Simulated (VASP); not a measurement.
# ZrAg2 (I4/mmm) in VASP: notebook

ZrAg2 is run at these levels: PBEsol; tasks: single point.

Program: VASP 6.6.1. These are calculated values, not measurements. Logs are shortened: lines on timing, memory, paths and dates and some standing lists are left out, and cuts for length are marked.

### Step 1. The cell of the first run

It takes space group I4/mmm (No. 139, tetragonal). The conventional cell has a = 3.441 Å, b = 3.441 Å, c = 9.111 Å, α = 90.00°, β = 90.00°, γ = 90.00°. Zr (site symmetry 4/mmm) has 10 Ag at 2.90 to 2.97 Å and 4 Zr at 3.44 Å within 3.8 Å. Ag (site symmetry 4mm) has 9 Ag at 2.80 to 3.44 Å and 5 Zr at 2.90 to 2.97 Å within 3.7 Å.

### Step 2. Single point, PBEsol (biaxial strain in the a-b plane: -2.0 %, then relaxed in part)

INCAR

```
SYSTEM = ZrAg2
PREC     = Accurate       ! precision mode
ENCUT    = 520            ! plane-wave cutoff, eV
EDIFF    = 1E-6           ! SCF threshold, eV
ISMEAR   = 0              ! smearing method
SIGMA    = 0.1            ! smearing width, eV
LREAL    = .FALSE.        ! projectors in reciprocal space
LASPH    = .TRUE.         ! aspherical terms in the spheres
NELM     = 80             ! most SCF steps
ALGO     = Fast           ! electronic algorithm
ISIF     = 2              ! what is computed and relaxed
LWAVE    = .FALSE.        ! write WAVECAR
LCHARG   = .FALSE.        ! write CHGCAR
GGA      = PS             ! functional
NBANDS   = 43             ! bands
```

KPOINTS

```
Automatic mesh
0
G
  10 10 4
  0 0 0
```

POSCAR

```
ZrAg2
1.0
    3.4414768105      0.0000000000      0.0000000000
    0.0000000000      3.4414768105      0.0000000000
    0.0000000000      0.0000000000      9.1110215921
Zr Ag
2 4
Direct
    0.0000000000      0.0000000000      0.0000000000
    0.5000000000      0.5000000000      0.5000000000
    0.5000000000      0.5000000000      0.1736576691
    0.0000000000      0.0000000000      0.3263423309
    0.0000000000      0.0000000000      0.6736576691
    0.5000000000      0.5000000000      0.8263423309
```

Potentials or basis: VASP PAW PBE potentials, release 64 (Zr_sv, Ag).

On the command line:

```bash
cat potpaw_PBE.64/Zr_sv/POTCAR potpaw_PBE.64/Ag/POTCAR > POTCAR
mpirun -np 1 vasp_std > vasp.out
```

OUTCAR:

```text
SYSTEM = ZrAg2
   PREC = Accurate
   ENCUT = 520
   EDIFF = 1E-6
   ISMEAR = 0
   LREAL = .FALSE.
   LASPH = .TRUE.
   NELM = 80
   ISIF = 2
   GGA = PS

 ion  position               nearest neighbor table
   1  0.000  0.000  0.000-   3 2.90   6 2.90   3 2.90   6 2.90   3 2.90   6 2.90   3 2.90   6 2.90
                             5 2.97   4 2.97
   2  0.500  0.500  0.500-   4 2.90   5 2.90   4 2.90   5 2.90   4 2.90   5 2.90   4 2.90   5 2.90
                             3 2.97   6 2.97
   3  0.500  0.500  0.174-   4 2.80   4 2.80   4 2.80   4 2.80   1 2.90   1 2.90   1 2.90   1 2.90
                             2 2.97   6 3.16
   4  0.000  0.000  0.326-   3 2.80   3 2.80   3 2.80   3 2.80   2 2.90   2 2.90   2 2.90   2 2.90
                             1 2.97   5 3.16
   5  0.000  0.000  0.674-   6 2.80   6 2.80   6 2.80   6 2.80   2 2.90   2 2.90   2 2.90   2 2.90
                             1 2.97   4 3.16
   6  0.500  0.500  0.826-   5 2.80   5 2.80   5 2.80   5 2.80   1 2.90   1 2.90   1 2.90   1 2.90
                             2 2.97   3 3.16

  LATTYP: Found a simple tetragonal cell.
 ALAT       =     3.4414768105
 C/A-ratio  =     2.6474162384

  Lattice vectors:

 A1 = (   3.4414768105,   0.0000000000,   0.0000000000)
 A2 = (   0.0000000000,   3.4414768105,   0.0000000000)
 A3 = (   0.0000000000,   0.0000000000,   9.1110215921)

Analysis of symmetry for initial positions (statically):
=====================================================================
 Subroutine PRICEL returns following result:

  LATTYP: Found a body centered tetragonal cell.
 ALAT       =     3.4414768105
 C/A-ratio  =     2.6474162384

  Lattice vectors:

 A1 = (  -1.7207384053,   1.7207384052,   4.5555107961)
 A2 = (   1.7207384052,  -1.7207384053,   4.5555107961)
 A3 = (   1.7207384053,   1.7207384053,  -4.5555107961)

   2 primitive cells build up your supercell.

 Routine SETGRP: Setting up the symmetry group for a
 simple tetragonal supercell.

 Subroutine GETGRP returns: Found 16 space group operations
 (whereof 16 operations were pure point group operations)
 out of a pool of 16 trial point group operations.

The static configuration has the point symmetry D_4h.

Analysis of symmetry for dynamics (positions and initial velocities):
=====================================================================
 Subroutine PRICEL returns following result:

[... 116 lines left out ...]
   LNONCOLLINEAR =      F non collinear calculations
   LSORBIT =      F    spin-orbit coupling
   LASPH  =      T    aspherical Exc in radial PAW
   ENCUT  =  520.0 eV  38.22 Ry    6.18 a.u.   6.40  6.40 16.94*2*pi/ulx,y,z
   NELM   =     80;   NELMIN=  2; NELMDL= -5     # of ELM steps
   EDIFF  = 0.1E-05   stopping-criterion for ELM
   LREAL  =      F    real-space projection
[... 7 lines left out ...]
   TEBEG  =    0.0;   TEEND  =   0.0 temperature during run
   PSTRESS=    0.0 pullay stress
   NELECT =      68.0000    total number of electrons
   NUPDOWN=      -1.0000    fix difference up-down
   EMIN   =  10.00;   EMAX   =-10.00  energy-range for DOS
   EFERMI =   0.00;   METHOD = LEGACY
   ISMEAR =     0;   SIGMA  =   0.10  broadening in eV -4-tet -1-fermi 0-gaus
   EFERMI_NEDOS =   21; number of points for ismear=-14 and -15
   IALGO  =     68    algorithm
   IMIX   =      4    mixing-type and parameters
     AMIX     =   0.40;   BMIX     =  1.00
     AMIX_MAG =   1.60;   BMIX_MAG =  1.00
  volume/ion in A,a.u.               =      17.98       121.37
  Fermi-wavevector in a.u.,A,eV,Ry     =   1.403542  2.652311 26.802543  1.969931
  Thomas-Fermi vector in A             =   2.526194
   LORBIT       =      0    0 simple, 1 ext, 2 COOP (PROOUT), +10 PAW based schemes
   GGA     = PS    functional components
   LHFCALC =     F    Hartree Fock is set to
   AEXX    =    0.0000 exact exchange contribution
   IVDW    =     0    specifies the selected vdW correction
   LEPSILON=     F    determine dielectric tensor
   LRPA    =     F    only Hartree local field effects (RPA)
 non-spin polarized calculation
 RMM-DIIS sequential band-by-band and
 Gauss-broadening in eV      SIGMA  =   0.10
  energy-cutoff  :      520.00
  volume of cell :      107.91
 maximum number of plane-waves:      2924
 NGX is ok and might be reduce to    28
   NGX = 13   NGY = 13   NGZ = 33

 number of electron      68.0000008 magnetization

 Free energy of the ion-electron system (eV)
  ---------------------------------------------------
  ext. energy  EPLUGINS =         0.00000000
  ---------------------------------------------------
  free energy    TOTEN  =       -31.93678651 eV

  energy without entropy =      -31.92157920  energy(sigma->0) =      -31.92918285

 E-fermi :   9.7430     XC(G=0): -12.2834

 val. band max:        9.7181540238   @ k =   0.4000   0.0000   0.2500
 cond. band min:       9.7537437930   @ k =   0.4000   0.0000   0.0000
 fundamental gap:      0.0355897692
 Fermi energy:         9.7429836204

 k-point     1 :       0.0000    0.0000    0.0000
  band No.  band energies     occupation
      1     -39.5442      2.00000
      2     -39.5435      2.00000
      3     -17.7492      2.00000
      4     -17.7369      2.00000
      5     -17.4214      2.00000
      6     -17.4214      2.00000
[... 1093 lines left out ...]
     42      12.2839      0.00000
     43      13.9679      0.00000

 [... further k-points ...]

------------------------ aborting loop because EDIFF is reached ----------------------------------------

  FORCE on cell =-STRESS in cart. coord.  units (eV):
  Direction    XX          YY          ZZ          XY          YZ          ZX
  --------------------------------------------------------------------------------------
  -------------------------------------------------------------------------------------
  Total        2.1273275      2.1273275     -0.0378625      0.0000000     -0.0000000     -0.0000000
  in kB       31.5855304     31.5855304     -0.5621644      0.0000000     -0.0000000     -0.0000000
  external PRESSURE =      20.8696322 kB  Pullay stress =       0.0000000 kB

 VOLUME and BASIS-vectors are now :
 -----------------------------------------------------------------------------
  energy-cutoff  :      520.00
  volume of cell :      107.91
      direct lattice vectors                 reciprocal lattice vectors
     3.441476811  0.000000000  0.000000000     0.290572930  0.000000000  0.000000000
     0.000000000  3.441476811  0.000000000     0.000000000  0.290572930  0.000000000
     0.000000000  0.000000000  9.111021592     0.000000000  0.000000000  0.109757176

 POSITION                                       TOTAL-FORCE (eV/Angst)
 -----------------------------------------------------------------------------------
      0.00000      0.00000      0.00000         0.000000      0.000000      0.000000
      1.72074      1.72074      4.55551        -0.000000      0.000000      0.000000
      1.72074      1.72074      1.58220        -0.000000     -0.000000      0.008824
      0.00000      0.00000      2.97331         0.000000      0.000000     -0.008824
      0.00000      0.00000      6.13771         0.000000     -0.000000      0.008824
      1.72074      1.72074      7.52882         0.000000     -0.000000     -0.008824
 -----------------------------------------------------------------------------------
    total drift:                                0.000000      0.000000      0.000000

  FREE ENERGIE OF THE ION-ELECTRON SYSTEM (eV)
  ---------------------------------------------------
  free  energy   TOTEN  =       -31.9367865102 eV

  energy  without entropy=      -31.9215791969  energy(sigma->0) =      -31.92918285
```

Run time: 5 min. Hardware: 1 thread of AMD EPYC 9R45 (Zen 5), shared host; peak memory 0.35 GiB.

Results:

| Item | Value |
| --- | --- |
| Free energy | -31.9368 eV |
| Pressure | 2.1 GPa |
| Largest force | 0.009 eV/Å |
| Band gap on the k mesh | zero (bands 34 and 35 overlap by 0.27 eV) |

Forces in eV/Å, atoms in the order of the input:
```
Zr   0.000  0.000  0.000
Zr   0.000  0.000  0.000
Ag   0.000  0.000  0.009
Ag   0.000  0.000 -0.009
Ag   0.000  0.000  0.009
Ag   0.000  0.000 -0.009
```

Levels at points of the mesh, in eV from the Fermi level:
| k point | band 31 | band 32 | band 33 | band 34 | band 35 | band 36 | band 37 | band 38 |
| --- | --- | --- | --- | --- | --- | --- | --- | --- |
| (0.00, 0.00, 0.00) | -3.90 | -1.83 | -0.37 | -0.32 | 0.86 | 0.86 | 1.86 | 1.88 |
| (0.50, 0.00, 0.00) | -2.40 | -2.40 | -0.86 | -0.86 | 0.04 | 0.04 | 0.91 | 0.91 |
| (0.50, 0.50, 0.00) | -2.21 | -2.21 | -0.51 | -0.51 | 0.96 | 0.96 | 1.16 | 1.16 |
| (0.00, 0.00, 0.50) | -2.78 | -2.78 | -0.35 | -0.35 | 1.38 | 1.38 | 1.38 | 1.38 |
| (0.50, 0.00, 0.50) | -2.28 | -2.28 | -0.48 | -0.48 | 0.36 | 0.36 | 0.40 | 0.40 |
| (0.50, 0.50, 0.50) | -1.60 | -1.60 | -1.60 | -1.60 | 1.01 | 1.01 | 2.60 | 2.60 |

Caveat: the cell differs from its parent crystal (biaxial strain in the a-b plane: -2.0 %, then relaxed in part); the PAW data sets were made with another functional, which shifts forces and pressure a little.

### Step 3. Single point, PBEsol (biaxial strain in the a-b plane: -1.0 %)

INCAR

```
SYSTEM = ZrAg2
PREC = Accurate
ENCUT = 520
EDIFF = 1E-6
ISMEAR = 0
SIGMA = 0.1
LREAL = .False.
LASPH = .True.
NELM = 80
ALGO = Fast
ISIF = 2
LWAVE = .False.
LCHARG = .False.
GGA = PS
NBANDS = 43
```

KPOINTS

```
Automatic mesh
0
Gamma
  10 10 4
  0 0 0
```

POSCAR

```
ZrAg2
1.0
    3.4765939209      0.0000000000      0.0000000000
    0.0000000000      3.4765939209      0.0000000000
    0.0000000000      0.0000000000      8.9537130061
Zr Ag
2 4
Direct
    0.0000000000      0.0000000000      0.0000000000
    0.5000000000      0.5000000000      0.5000000000
    0.5000000000      0.5000000000      0.1723394384
    0.0000000000      0.0000000000      0.3276605616
    0.0000000000      0.0000000000      0.6723394384
    0.5000000000      0.5000000000      0.8276605616
```

Potentials or basis: VASP PAW PBE potentials, release 64 (Zr_sv, Ag).

On the command line:

```bash
cat potpaw_PBE.64/Zr_sv/POTCAR potpaw_PBE.64/Ag/POTCAR > POTCAR
mpirun -np 1 vasp_std > vasp.out
```

It took 5.2 min on 1 thread of AMD EPYC 9R45 (Zen 5), shared host; peak memory 0.35 GiB.

Results (log left out):

| Property | Result |
| --- | --- |
| Free energy | -31.9685 eV |
| Pressure | 1.7 GPa |
| Largest force | 0.046 eV/Å |
| Band gap on the k mesh | zero (bands 34 and 35 overlap by 0.17 eV) |

Forces in eV/Å, atoms in the order of the input:
```
Zr   0.000  0.000  0.000
Zr   0.000  0.000  0.000
Ag   0.000  0.000  0.046
Ag   0.000  0.000 -0.046
Ag   0.000  0.000  0.046
Ag   0.000  0.000 -0.046
```

Stress tensor (GPa, compression positive):
```
2.19 0.00 0.00
0.00 2.19 0.00
0.00 0.00 0.83
```

Levels at points of the mesh, in eV from the Fermi level:
```csv
k point,band 31,band 32,band 33,band 34,band 35,band 36,band 37,band 38
"(0.00, 0.00, 0.00)",-3.87,-1.87,-0.29,-0.26,0.76,0.76,1.92,2.12
"(0.50, 0.00, 0.00)",-2.37,-2.37,-0.90,-0.90,0.09,0.09,1.10,1.10
"(0.50, 0.50, 0.00)",-2.20,-2.20,-0.60,-0.60,0.95,0.95,1.03,1.03
"(0.00, 0.00, 0.50)",-2.76,-2.76,-0.28,-0.28,1.28,1.28,1.28,1.28
"(0.50, 0.00, 0.50)",-2.34,-2.34,-0.40,-0.40,0.43,0.43,0.54,0.54
"(0.50, 0.50, 0.50)",-1.64,-1.64,-1.64,-1.64,0.84,0.84,2.56,2.56
```

Caveat: the cell differs from its parent crystal (biaxial strain in the a-b plane: -1.0 %); the PAW data sets were made with another functional, which shifts forces and pressure a little.

### Step 4. Single point, PBEsol (biaxial strain in the a-b plane: -1.0 %, then relaxed in part)

INCAR

```
PREC     = Accurate       # precision mode
ENCUT    = 520            # plane-wave cutoff, eV
EDIFF    = 1E-7           # SCF threshold, eV
ISMEAR   = 0              # smearing method
SIGMA    = 0.1            # smearing width, eV
LREAL    = F              # projectors in reciprocal space
LASPH    = T              # aspherical terms in the spheres
NELM     = 100            # most SCF steps
ALGO     = Fast           # electronic algorithm
ISIF     = 2              # what is computed and relaxed
LWAVE    = F              # write WAVECAR
LCHARG   = F              # write CHGCAR
GGA      = PS             # functional
NBANDS   = 43             # bands
```

KPOINTS

```
regular mesh
0
Gamma
  10 10 4
```

POSCAR

```
ZrAg2
1.0
    3.4765939209      0.0000000000      0.0000000000
    0.0000000000      3.4765939209      0.0000000000
    0.0000000000      0.0000000000      8.9977473003
Zr Ag
2 4
Direct
    0.0000000000      0.0000000000      0.0000000000
    0.5000000000      0.5000000000      0.5000000000
    0.5000000000      0.5000000000      0.1729584390
    0.0000000000      0.0000000000      0.3270415610
    0.0000000000      0.0000000000      0.6729584390
    0.5000000000      0.5000000000      0.8270415610
```

On the command line:

```bash
cat potpaw_PBE.64/Zr_sv/POTCAR potpaw_PBE.64/Ag/POTCAR > POTCAR
mpirun -np 1 vasp_std > vasp.out
```

It took 6.2 min on 1 thread of AMD EPYC 9R45 (Zen 5), shared host; peak memory 0.35 GiB.

Results (log left out):

```
Free energy            : -31.9705 eV
Pressure               : 1.0 GPa
Largest force          : 0.007 eV/Å
Band gap on the k mesh : zero (bands 34 and 35 overlap by 0.17 eV)
```

Forces on the atoms (eV/Å):
```
Zr   0.000  0.000  0.000
Zr   0.000  0.000  0.000
Ag   0.000  0.000  0.007
Ag   0.000  0.000 -0.007
Ag   0.000  0.000  0.007
Ag   0.000  0.000 -0.007
```

Stress tensor (GPa, compression positive):
```
 1.56  0.00  0.00
 0.00  1.56  0.00
 0.00  0.00 -0.10
```

Levels at points of the mesh, in eV from the Fermi level:
| k point | band 30 | band 31 | band 32 | band 33 | band 34 | band 35 | band 36 | band 37 | band 38 | band 39 |
| --- | --- | --- | --- | --- | --- | --- | --- | --- | --- | --- |
| (0.00, 0.00, 0.00) | -4.18 | -3.87 | -1.85 | -0.30 | -0.27 | 0.78 | 0.78 | 1.90 | 2.12 | 2.12 |
| (0.50, 0.00, 0.00) | -3.32 | -2.38 | -2.38 | -0.89 | -0.89 | 0.08 | 0.08 | 1.06 | 1.06 | 1.49 |
| (0.50, 0.50, 0.00) | -2.71 | -2.19 | -2.19 | -0.58 | -0.58 | 0.95 | 0.95 | 1.05 | 1.05 | 2.79 |
| (0.00, 0.00, 0.50) | -4.27 | -2.75 | -2.75 | -0.29 | -0.29 | 1.30 | 1.30 | 1.30 | 1.30 | 2.10 |
| (0.50, 0.00, 0.50) | -3.47 | -2.33 | -2.33 | -0.41 | -0.41 | 0.42 | 0.42 | 0.51 | 0.51 | 1.48 |
| (0.50, 0.50, 0.50) | -2.68 | -1.62 | -1.62 | -1.62 | -1.62 | 0.86 | 0.86 | 2.56 | 2.56 | 2.56 |

Caveat: the cell differs from its parent crystal (biaxial strain in the a-b plane: -1.0 %, then relaxed in part); the PAW data sets were made with another functional, which shifts forces and pressure a little.

### Step 5. Single point, PBEsol (biaxial strain in the a-b plane: +1.0 %, then relaxed in part)

INCAR

```
PREC = Accurate ; ENCUT = 520
EDIFF = 1E-6 ; ISMEAR = 0
SIGMA = 0.1 ; LREAL = False
LASPH = True ; NELM = 60
ALGO = Fast ; ISIF = 2
LWAVE = False ; LCHARG = False
GGA = PS ; NBANDS = 43
```

KPOINTS

```
Automatic mesh
0
Gamma
  10 10 4
```

POSCAR

```
ZrAg2
1.0
    3.5468281415      0.0000000000      0.0000000000
    0.0000000000      3.5468281415      0.0000000000
    0.0000000000      0.0000000000      8.8170182198
Zr Ag
2 4
Direct
    0.0000000000      0.0000000000      0.0000000000
    0.5000000000      0.5000000000      0.5000000000
    0.5000000000      0.5000000000      0.1716068107
    0.0000000000      0.0000000000      0.3283931893
    0.0000000000      0.0000000000      0.6716068107
    0.5000000000      0.5000000000      0.8283931893
```

On the command line:

```bash
cat potpaw_PBE.64/Zr_sv/POTCAR potpaw_PBE.64/Ag/POTCAR > POTCAR
mpirun -np 1 vasp_std > vasp.out
```

Run time: 5.5 min. Hardware: 1 thread of AMD EPYC 9R45 (Zen 5), shared host; peak memory 0.36 GiB.

It converged, with:

```
Free energy            : -31.9683 eV
Pressure               : -1.3 GPa
Band gap on the k mesh : zero (bands 34 and 35 overlap by 0.09 eV)
```

Stress tensor (GPa, compression positive):
```
-1.93  0.00  0.00
 0.00 -1.93  0.00
 0.00  0.00 -0.08
```

Levels at points of the mesh, in eV from the Fermi level:
```tsv
k point	band 31	band 32	band 33	band 34	band 35	band 36	band 37	band 38
(0.00, 0.00, 0.00)	-3.78	-1.84	-0.20	-0.18	0.64	0.64	1.89	2.02
(0.50, 0.00, 0.00)	-2.30	-2.30	-0.93	-0.93	0.13	0.13	1.32	1.32
(0.50, 0.50, 0.00)	-2.11	-2.11	-0.69	-0.69	0.85	0.85	0.94	0.94
(0.00, 0.00, 0.50)	-2.68	-2.68	-0.19	-0.19	1.15	1.15	1.15	1.15
(0.50, 0.00, 0.50)	-2.40	-2.40	-0.31	-0.31	0.53	0.53	0.71	0.71
(0.50, 0.50, 0.50)	-1.63	-1.63	-1.63	-1.63	0.61	0.61	2.47	2.47
```

Caveat: the cell differs from its parent crystal (biaxial strain in the a-b plane: +1.0 %, then relaxed in part); the PAW data sets were made with another functional, which shifts forces and pressure a little.

### Step 6. Overview

| cell | further INCAR settings | gap on the mesh (eV) | pressure (GPa) | largest force (eV/Å) |
| --- | --- | --- | --- | --- |
| a = 3.441, b = 3.441, c = 9.111 Å, 6 atoms, atomic positions A | ALGO = Fast; EDIFF = 1e-06; NBANDS = 43 | none | 2.1 | 0.01 |
| a = 3.477, b = 3.477, c = 8.954 Å, 6 atoms, atomic positions B | ALGO = Fast; EDIFF = 1e-06; NBANDS = 43 | none | 1.7 | 0.05 |
| a = 3.477, b = 3.477, c = 8.998 Å, 6 atoms, atomic positions C | ALGO = Fast; EDIFF = 1e-07; NBANDS = 43 | none | 1.0 | 0.01 |
| a = 3.547, b = 3.547, c = 8.817 Å, 6 atoms, atomic positions D | ALGO = Fast; EDIFF = 1e-06; NBANDS = 43 | none | -1.3 | - |

Alike in all rows: task single point; level PBEsol; potentials or basis VASP PAW PBE potentials, release 64 (Zr_sv, Ag); no spin polarisation; k mesh 10 × 10 × 4; cutoff (eV) 520; smearing gaussian 0.1 eV.

Caveats: the PAW data sets were made with another functional, which shifts forces and pressure a little.

Absolute energies hang on the potentials; compare differences alone.

The gap in the log of VASP goes by the Fermi energy; the results here count the filled bands.